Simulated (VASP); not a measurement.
## BaBi: electronic free energy of the static lattice less the lowest against volume, fitted and tested on a withheld row

System: BaBi, 1 Bi and 1 Ba in the cell, space group P4/mmm. It takes the structure of a Materials Project entry for SbPb (space group 65 there), with all of its atoms replaced by other elements, volume scaled by an estimate. From the study “A VASP study of BaBi (LDA): structure first, properties next”.

Method: LDA; plane waves and PAW (Bi_d, Ba_sv); invented cell (VASP 6.6.1). Settings shared by all rows: PAW datasets (Bi_d, Ba_sv), PAW release LDA 64, 6×6×5 k-mesh, ENCUT 400 eV, ISMEAR 0, SIGMA 0.05 eV. The k-sampling is coarse for a metal, so the Fermi level, pressures and the shape of the cell carry errors. With an odd electron count and no spin the cell is a metal by construction. All values are for a static lattice at zero temperature.

Each row is one run; the cell is scaled evenly and the fractional positions agree within 0.0002.

The table, with one value held back:

```tsv
volume (Å³/atom)	electronic free energy of the static lattice less the lowest (meV/atom)
34.118	17.44
34.844	7.61
35.569	1.95
36.295	0.00
37.021	?
37.747	5.73
38.473	12.75
```

Q: What electronic free energy of the static lattice less the lowest should the row at volume = 37.021 Å³/atom hold? Fit a suitable law to the other rows.

**Law.** Energy against volume follows the Birch–Murnaghan form, which is a polynomial in the Eulerian strain: third order, a cubic in t = (V/36.295)^(−2/3) − 1. In symbols, E = c0 + c1 t + c2 t² + c3 t³, with electronic free energy of the static lattice less the lowest in meV/atom.

**Fit.** Least squares on 6 rows gives c0 = -8.9378e-4, c1 = 16.8613, c2 = 9326.31 and c3 = 2703.18.

```tsv
volume (Å³/atom)	t	computed	fit	computed − fit
34.118	0.042099	17.44	17.440	0.000
34.844	0.027573	7.61	7.611	-0.001
35.569	0.013561	1.95	1.950	0.000
36.295	0	0.00	-0.001	0.001
37.747	-0.025812	5.73	5.731	-0.001
38.473	-0.038106	12.75	12.750	0.000
```

The slope vanishes at t = -9.04e-4, so the minimum lies at V = 36.295 × (1 + t)^(−3/2) = 36.34 Å³/atom. There B = V d²E/dV² = (4/9)(1 + t)² (d²E/dt²) / V = 36.5 GPa.

Shape and fractional positions are held, so this modulus can lie above that of a cell free to relax.

**Prediction.** At volume = 37.021 Å³/atom, t = -0.013117, so the law predicts 1.376 meV/atom. The computed value is 1.37 meV/atom, within one unit of its last digit of the prediction. The row lies between fitted rows, so this is an interpolation. The miss is of the size of the rounding of the printed values.

Measured cost of this study's runs, whether or not they are used above (VASP, SCF, LDA, BaBi, 2 atoms, k-mesh 6×6×5, cutoff 400 eV): 4 runs, 7.6 to 8 s each, on 1 MPI rank of AMD EPYC 9R45 (Zen 5), shared host.

[Lines on the potential files, build, host, timing and source positions are cut from VASP's logs without a mark.]

[Logs are printed without paths, hosts, clocks, repeated set-up lines and the standing remarks that a program may print on its own settings, such as how far it seeks lower states.]

[Hosts, paths, dates, database ids (printed as entryN), source tags and the programs' standing remarks are cut or masked in the printed files.]

[A measured line is paired with the nearest computed mode of its activity, which favours agreement.]

[In band tables of VASP the shares of atoms and orbitals are scaled to a sum of 1 inside the atoms' spheres.]
